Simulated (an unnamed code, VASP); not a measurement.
# Cross-check of MoP between VASP and the unnamed code

Aim: how closely do two programs agree when they are given the same cell, functional and k mesh? The cell is taken from a series of runs on this material, whose earlier steps may have relaxed, scaled, displaced or heated it; both programs get it as it stands.

Calculated with the unnamed code; plane waves, with VASP 6.6.1 beside it; LDA.

### Step 1. Set-up

It takes space group P-6m2 (No. 187, hexagonal). Conventional cell: a = 3.191 Å, b = 3.191 Å, c = 3.157 Å, α = 90.00°, β = 90.00°, γ = 120.00°. Nearest to Mo lie 6 P at 2.43 Å. Nearest to P lie 6 Mo at 2.43 Å. Farther neighbours are not listed.

### Step 2. VASP: zone-centre phonons, LDA

Second derivatives magnify differences that forces hide, and they need a tight electronic threshold.

Lines of VASP's logs that name or quote its potential files are left out.

INCAR

```
SYSTEM = MoP
PREC = Accurate
ENCUT = 500
EDIFF = 1E-08
NELM = 120
ISMEAR = 1
SIGMA = 0.15
LREAL = .FALSE.
ALGO = Normal
GGA = PW92
NBANDS = 15
LASPH = .TRUE.
LORBIT = 11
LWAVE = .FALSE.
LCHARG = .FALSE.
ISIF = 2
IBRION = 8
GGA_COMPAT = .FALSE.
KPAR = 2
```

POSCAR

```
MoP
1.0
    3.1911527503      0.0000000000      0.0000000000
   -1.5955763752      2.7636193491      0.0000000000
    0.0000000000      0.0000000000      3.1566120068
Mo P
1 1
Direct
    0.0000000000      0.0000000000      0.0000000000
    0.3333333333      0.6666666667      0.5000000000
```

KPOINTS

```
Automatic mesh
0
Gamma
15 15 12
0 0 0
```

Potentials, in the order of the species: Mo_sv and P (LDA family, release 64).

The run is started by

```console
> mpirun -np 2 vasp_std
```

Numbers of over 12 decimals in the logs are rounded to 6 here.

The log of the run:

```text
[banner, memory and clock lines left out]
running    2 mpi-ranks, on    1 nodes
 distrk:  each k-point on    1 cores,    2 groups
 distr:  one band on    1 cores,    1 groups

 POSCAR found type information on POSCAR MoP
 POSCAR found :  2 types and       2 ions
|                                                                             |
|               ----> ADVICE to this user running VASP <----                  |
|                                                                             |
|     You enforced a specific xc type in the INCAR file but a different       |
|     [... a line on the potential file left out ...]
|     I HOPE YOU KNOW WHAT YOU ARE DOING!                                     |
|                                                                             |

 LDA part: xc-table for (Slater(with rela. corr.)+PW92), standard interpolation
 POSCAR, INCAR and KPOINTS ok, starting setup
 FFT: planning ... GRIDC
 FFT: planning ... GRID_SOFT
 FFT: planning ... GRID
 WAVECAR not read
 entering main loop
       N       E                     dE             d eps       ncg     rms          rms(c)
DAV:   1     0.123575954030E+03    0.12358E+03   -0.96946E+03  5670   0.118E+03
DAV:   2    -0.178531741503E+02   -0.14143E+03   -0.13796E+03  6678   0.336E+02
DAV:   3    -0.207028174459E+02   -0.28496E+01   -0.28236E+01  6965   0.462E+01
DAV:   4    -0.207170195684E+02   -0.14202E-01   -0.14200E-01  6867   0.362E+00
DAV:   5    -0.207171334133E+02   -0.11384E-03   -0.11384E-03  6930   0.314E-01    0.238E+01
DAV:   6    -0.197729950365E+02    0.94414E+00   -0.38735E+00  6307   0.178E+01    0.540E+00
DAV:   7    -0.197284634414E+02    0.44532E-01   -0.19392E-01  5880   0.428E+00    0.443E+00
DAV:   8    -0.197129160000E+02    0.15547E-01   -0.35249E-02  7203   0.141E+00    0.557E-01
DAV:   9    -0.197126776769E+02    0.23832E-03   -0.89591E-04  6188   0.261E-01    0.214E-01
DAV:  10    -0.197126355365E+02    0.42140E-04   -0.20654E-04  7140   0.140E-01    0.360E-02
DAV:  11    -0.197126345743E+02    0.96223E-06   -0.81412E-06  6216   0.281E-02    0.151E-02
DAV:  12    -0.197126346117E+02   -0.37450E-07   -0.32987E-07  7259   0.485E-03    0.143E-03
DAV:  13    -0.197126346069E+02    0.48117E-08   -0.16562E-08  5372   0.119E-03
   1 F= -.19712635E+02 E0= -.19712164E+02  d E =-.141188E-02
 Linear response reoptimize wavefunctions to high precision
DAV:   1    -0.197126346064E+02    0.54979E-09   -0.21817E-09  5443   0.404E-04
DAV:   2    -0.197126346064E+02    0.59117E-11   -0.12983E-10  3150   0.108E-04
 Linear response DOF=           4
 Linear response progress:
  Degree of freedom:   1/  4
       N       E                     dE             d eps       ncg     rms          rms(c)
RMM:   1    -0.851063769568E+00   -0.85106E+00    0.24391E-01 25064   0.308E+01
RMM:   2    -0.673764644435E+00    0.17730E+00   -0.26068E-01 34230   0.431E+00    0.183E-01
RMM:   3    -0.677778792033E+00   -0.40141E-02   -0.18687E-02 44290   0.100E+00    0.996E-02
RMM:   4    -0.677094173122E+00    0.68462E-03   -0.44706E-04 52211   0.181E-01    0.420E-02
RMM:   5    -0.676915516552E+00    0.17866E-03   -0.45982E-05 53061   0.436E-02    0.776E-03
RMM:   6    -0.676975640286E+00   -0.60124E-04   -0.72742E-06 49017   0.144E-02    0.148E-03
RMM:   7    -0.676990701889E+00   -0.15062E-04   -0.11913E-06 53479   0.471E-03    0.605E-04
RMM:   8    -0.676992102669E+00   -0.14008E-05   -0.73677E-07 51214   0.174E-03    0.893E-05
RMM:   9    -0.676992912686E+00   -0.81002E-06   -0.35551E-07 53172   0.695E-04    0.347E-05
RMM:  10    -0.676993621961E+00   -0.70928E-06   -0.16589E-07 51006   0.312E-04    0.108E-05
RMM:  11    -0.676993819861E+00   -0.19790E-06   -0.42824E-08 53230   0.138E-04    0.543E-06
RMM:  12    -0.676993768706E+00    0.51155E-07   -0.28490E-08 55238   0.628E-05    0.188E-06
RMM:  13    -0.676993792275E+00   -0.23569E-07   -0.50111E-09 50997   0.311E-05    0.141E-06
RMM:  14    -0.676993857671E+00   -0.65396E-07   -0.73937E-09 47662   0.204E-05    0.840E-07
RMM:  15    -0.676993851109E+00    0.65620E-08    0.40587E-10 43263   0.979E-06    0.166E-07
 first order change of Fermi-energy  -0.14540E-03
 force on displaced ion       1 direction 1 : -14.618  -0.001   0.000
 Linear response progress:
  Degree of freedom:   2/  4
       N       E                     dE             d eps       ncg     rms          rms(c)
RMM:   1    -0.874045236618E+00   -0.87405E+00    0.23045E-01  9204   0.308E+01
RMM:   2    -0.694903298788E+00    0.17914E+00   -0.24917E-01 12526   0.394E+00    0.163E-01
RMM:   3    -0.699534021426E+00   -0.46307E-02   -0.18380E-02 15184   0.885E-01    0.889E-02
RMM:   4    -0.698890283865E+00    0.64374E-03   -0.39766E-04 16732   0.165E-01    0.312E-02
RMM:   5    -0.698726702130E+00    0.16358E-03   -0.40239E-05 17917   0.373E-02    0.125E-02
RMM:   6    -0.698701348314E+00    0.25354E-04   -0.53349E-06 17624   0.123E-02    0.150E-03
RMM:   7    -0.698714425095E+00   -0.13077E-04   -0.68910E-07 17518   0.400E-03    0.478E-04
RMM:   8    -0.698722464899E+00   -0.80398E-05   -0.20471E-07 17397   0.143E-03    0.201E-04
RMM:   9    -0.698725490367E+00   -0.30255E-05   -0.48363E-08 17521   0.587E-04    0.851E-05
RMM:  10    -0.698724103467E+00    0.13869E-05   -0.37863E-08 17572   0.297E-04    0.166E-05
RMM:  11    -0.698724368615E+00   -0.26515E-06   -0.70120E-09 17279   0.108E-04    0.862E-06
RMM:  12    -0.698724346246E+00    0.22370E-07   -0.10976E-08 18327   0.509E-05    0.220E-06
RMM:  13    -0.698724318339E+00    0.27906E-07   -0.55889E-10 18403   0.233E-05    0.129E-06
RMM:  14    -0.698724357676E+00   -0.39337E-07   -0.29382E-09 16213   0.138E-05    0.197E-07
RMM:  15    -0.698724352154E+00    0.55226E-08    0.48157E-11 12629   0.634E-06    0.259E-07
 first order change of Fermi-energy   0.12466E-02
 force on displaced ion       1 direction 3 :   0.000  -0.000 -14.720
 Linear response progress:
  Degree of freedom:   3/  4
       N       E                     dE             d eps       ncg     rms          rms(c)
RMM:   1    -0.517663427865E-01   -0.51766E-01   -0.45159E-02 57502   0.149E+00
RMM:   2    -0.426582455495E-01    0.91081E-02   -0.35218E-03 37480   0.381E-01    0.141E-01
RMM:   3    -0.429085028318E-01   -0.25026E-03   -0.20006E-04 37091   0.854E-02    0.763E-02
RMM:   4    -0.431971550769E-01   -0.28865E-03   -0.10513E-04 38694   0.552E-02    0.161E-02
RMM:   5    -0.431818723996E-01    0.15283E-04   -0.46834E-06 38747   0.141E-02    0.353E-03
RMM:   6    -0.431800295977E-01    0.18428E-05   -0.12194E-08 40302   0.271E-03    0.224E-03
RMM:   7    -0.431813143273E-01   -0.12847E-05    0.31651E-07 38545   0.109E-03    0.331E-04
RMM:   8    -0.431811703020E-01    0.14403E-06    0.93750E-09 42520   0.246E-04    0.160E-04
RMM:   9    -0.431812422801E-01   -0.71978E-07   -0.27160E-08 39560   0.675E-05    0.115E-05
RMM:  10    -0.431812294716E-01    0.12809E-07    0.75856E-09 39533   0.198E-05    0.305E-06
RMM:  11    -0.431812020316E-01    0.27440E-07   -0.11536E-09 40122   0.698E-06    0.113E-06
RMM:  12    -0.431812012449E-01    0.78670E-09   -0.18306E-09 29476   0.208E-06    0.454E-07
 first order change of Fermi-energy   0.44114E-04
 force on displaced ion       2 direction 1 : -14.629  -0.000   0.000
 Linear response progress:
  Degree of freedom:   4/  4
       N       E                     dE             d eps       ncg     rms          rms(c)
RMM:   1    -0.583006992540E-01   -0.58301E-01   -0.32316E-02 19957   0.171E+00
RMM:   2    -0.488635329090E-01    0.94372E-02   -0.40918E-03 13406   0.408E-01    0.130E-01
RMM:   3    -0.490498559625E-01   -0.18632E-03   -0.58321E-04 13024   0.132E-01    0.573E-02
RMM:   4    -0.493718726381E-01   -0.32202E-03   -0.20557E-04 13952   0.790E-02    0.158E-02
RMM:   5    -0.493762954572E-01   -0.44228E-05   -0.87478E-06 13865   0.248E-02    0.513E-03
RMM:   6    -0.493872911708E-01   -0.10996E-04   -0.48303E-07 14264   0.513E-03    0.341E-03
RMM:   7    -0.493882131748E-01   -0.92200E-06   -0.90221E-08 13704   0.177E-03    0.466E-04
RMM:   8    -0.493892883645E-01   -0.10752E-05   -0.10670E-08 14103   0.367E-04    0.252E-04
RMM:   9    -0.493897440330E-01   -0.45567E-06    0.25461E-09 14938   0.135E-04    0.856E-05
RMM:  10    -0.493897917053E-01   -0.47672E-07    0.54500E-09 14894   0.348E-05    0.138E-05
RMM:  11    -0.493897758082E-01    0.15897E-07    0.22633E-08 14581   0.123E-05    0.202E-06
RMM:  12    -0.493897853334E-01   -0.95253E-08    0.33975E-09 13799   0.367E-06    0.434E-07
 first order change of Fermi-energy  -0.59356E-03
 force on displaced ion       2 direction 3 :  -0.000  -0.000 -14.718
 Linear response finished
```

Parts of OUTCAR (step 2):

```text
ion  position               nearest neighbor table
   1  0.000  0.000  0.000-   2 2.43   2 2.43   2 2.43   2 2.43   2 2.43   2 2.43
   2  0.333  0.667  0.500-   1 2.43   1 2.43   1 2.43   1 2.43   1 2.43   1 2.43

  LATTYP: Found a hexagonal cell.
 ALAT       =     3.1911527503
 C/A-ratio  =     0.9891760921

 Subroutine GETGRP returns: Found 12 space group operations
 (whereof 12 operations were pure point group operations)

The static configuration has the point symmetry D_3h.

 Found    189 irreducible k-points:

   k-points           NKPTS =    189   k-points in BZ     NKDIM =    189   number of bands    NBANDS=     15

   dimension x,y,z NGX =    24 NGY =   24 NGZ =   24
   dimension x,y,z NGXF=    48 NGYF=   48 NGZF=   48

   ENCUT  =  500.0 eV  36.75 Ry    6.06 a.u.   5.82  5.82  5.76*2*pi/ulx,y,z

   NELECT =      19.0000    total number of electrons

 k-points in reciprocal lattice and weights: Automatic mesh
   0.00000000  0.00000000  0.00000000       0.000
   0.06666667  0.00000000  0.00000000       0.002
   0.13333333  0.00000000  0.00000000       0.002
   0.20000000  0.00000000  0.00000000       0.002
   0.26666667  0.00000000  0.00000000       0.002
   0.33333333  0.00000000  0.00000000       0.002
   0.40000000  0.00000000  0.00000000       0.002
   0.46666667  0.00000000  0.00000000       0.002
   0.06666667  0.06666667  0.00000000       0.002
[...]
0.33333333  0.26666667  0.50000000       0.004
   0.33333333  0.33333333  0.50000000       0.001

 average (electrostatic) potential at core
       1 -69.5183       2 -77.9253

  Total        0.0624100      0.0624100      0.0744931     -0.0000000      0.0000000      0.0000000
  in kB        3.5918484      3.5918484      4.2872579     -0.0000000      0.0000000      0.0000000
  external PRESSURE =       3.8236516 kB  Pullay stress =       0.0000000 kB

  energy-cutoff  :      500.00
  volume of cell :       27.84
      direct lattice vectors                 reciprocal lattice vectors
     3.191152750  0.000000000  0.000000000     0.313366385  0.180922166  0.000000000
    -1.595576375  2.763619349  0.000000000     0.000000000  0.361844333  0.000000000
     0.000000000  0.000000000  3.156612007     0.000000000  0.000000000  0.316795348

 POSITION                                       TOTAL-FORCE (eV/Angst)
 -----------------------------------------------------------------------------------
      0.00000      0.00000      0.00000         0.000000     -0.000000      0.000000
     -0.00000      1.84241      1.57831        -0.000000      0.000000      0.000000
 -----------------------------------------------------------------------------------
    total drift:                               -0.000000      0.000000      0.000000

 Eigenvectors and eigenvalues of the dynamical matrix
 ----------------------------------------------------

   1 f  =   12.394728 THz    77.878374 2PiTHz  413.443628 cm-1    51.260454 meV
             X         Y         Z           dx          dy          dz
      0.000000  0.000000  0.000000     0.000000    0.000000   -0.494049
     -0.000000  1.842413  1.578306    -0.000000    0.000000    0.869434

   2 f  =   12.355860 THz    77.634159 2PiTHz  412.147133 cm-1    51.099709 meV
             X         Y         Z           dx          dy          dz
      0.000000  0.000000  0.000000     0.399902   -0.289807    0.000000
     -0.000000  1.842413  1.578306    -0.704086    0.510248    0.000000

   3 f  =   12.355860 THz    77.634159 2PiTHz  412.147133 cm-1    51.099709 meV
             X         Y         Z           dx          dy          dz
      0.000000  0.000000  0.000000     0.289807    0.399902    0.000000
     -0.000000  1.842413  1.578306    -0.510248   -0.704086    0.000000

   4 f/i=    0.000428 THz     0.002690 2PiTHz    0.014282 cm-1     0.001771 meV
             X         Y         Z           dx          dy          dz
      0.000000  0.000000  0.000000    -0.000000   -0.000000    0.869434
     -0.000000  1.842413  1.578306     0.000000    0.000000    0.494049

   5 f/i=    0.002088 THz     0.013119 2PiTHz    0.069649 cm-1     0.008635 meV
             X         Y         Z           dx          dy          dz
      0.000000  0.000000  0.000000    -0.221459    0.840860    0.000000
     -0.000000  1.842413  1.578306    -0.125783    0.477586    0.000000

   6 f/i=    0.002088 THz     0.013119 2PiTHz    0.069649 cm-1     0.008635 meV
             X         Y         Z           dx          dy          dz
      0.000000  0.000000  0.000000    -0.840860   -0.221459   -0.000000
     -0.000000  1.842413  1.578306    -0.477586   -0.125783    0.000000

 ELASTIC MODULI CONTR FROM IONIC RELAXATION (kBar)
 Direction    XX          YY          ZZ          XY          YZ          ZX
 --------------------------------------------------------------------------------
 XX        -227.5300    227.5300      0.0000      0.0000     -0.0000      0.0000
 YY         227.5300   -227.5300      0.0000      0.0000      0.0000     -0.0000
 ZZ           0.0000      0.0000      0.0000      0.0000      0.0000      0.0000
 XY           0.0000      0.0000      0.0000   -227.5300      0.0000     -0.0000
 YZ          -0.0000      0.0000      0.0000      0.0000     -0.0000      0.0000
 ZX           0.0000     -0.0000      0.0000     -0.0000      0.0000     -0.0000
 --------------------------------------------------------------------------------
```

(Part 1 of 2 ends here.)

[Lines on the potential files, build, host, timing and source positions are cut from VASP's logs without a mark.]

[Logs are printed without paths, hosts, clocks, repeated set-up lines and the standing remarks that a program may print on its own settings, such as how far it seeks lower states.]

[Hosts, paths, dates, database ids (printed as entryN), source tags and the programs' standing remarks are cut or masked in the printed files.]

[VASP runs that did not converge can be left out without a line of their own.]
